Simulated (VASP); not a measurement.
Set up this calculation in VASP 6.6.1, as the native input.

```yaml
Task: optics ip
Functional: PBE
Potentials_or_basis: VASP PAW PBE potentials, release 64 (Pb_d, Se)
Cutoff: 280 eV
k_mesh: 4 × 4 × 4
Occupations: gaussian, width 0.02 eV
Spin: non-collinear spin, spin-orbit coupling
Window: 12
Valence_sp: 20
Range_from: the density of valence electrons
Further_INCAR_settings: ALGO = Normal; EDIFF = 1e-07; NBANDS = 88
```

The structure of PbSe lies in POSCAR:

```
PbSe
1.0
    2.1548765900     -6.1339473500      0.0000000000
    2.1548765900      6.1339473500      0.0000000000
    0.0000000000      0.0000000000      4.4504935700
Pb Se
2 2
Direct
    0.3682392700      0.6317607300      0.2500000000
    0.6317607300      0.3682392700      0.7500000000
    0.1387100400      0.8612899600      0.2500000000
    0.8612899600      0.1387100400      0.7500000000
```

Measurements of this composition are mostly on another form, of space group No. 225.

These files were run (other wordings do the same):

INCAR

```
  PREC = Accurate
  ENCUT = 280
  ISMEAR = 0
  SIGMA = 0.02
  EDIFF = 1E-7
  LASPH = T
  KPAR = 4
  LWAVE = T
  LCHARG = F
  LOPTICS = T
  ALGO = Normal
  NBANDS = 88
  NEDOS = 2000
  CSHIFT = 0.1
  GGA = PE
  LSORBIT = T
  MAGMOM = 12*0
  GGA_COMPAT = F
```

KPOINTS

```
k-points
0
Gamma
  4 4 4
```

Potentials or basis: VASP PAW PBE potentials, release 64 (Pb_d, Se).

The run is started by

```sh
$ cat potpaw_PBE.64/Pb_d/POTCAR potpaw_PBE.64/Se/POTCAR > POTCAR
$ mpirun -np 4 vasp_ncl > vasp.out
```

Results of the run:

```yaml
Band_gap_on_the_k_mesh: 0.89 eV, indirect (least direct gap 1.10 eV)
```

Caveat: the k mesh is coarse (spacing up to 0.39 Å⁻¹), so the values aren't converged.

It took 86 s on 4 MPI ranks on AMD EPYC 7R43 64-Core Processor (Zen 3), with other jobs on the host, peak memory 0.46 GiB a rank.
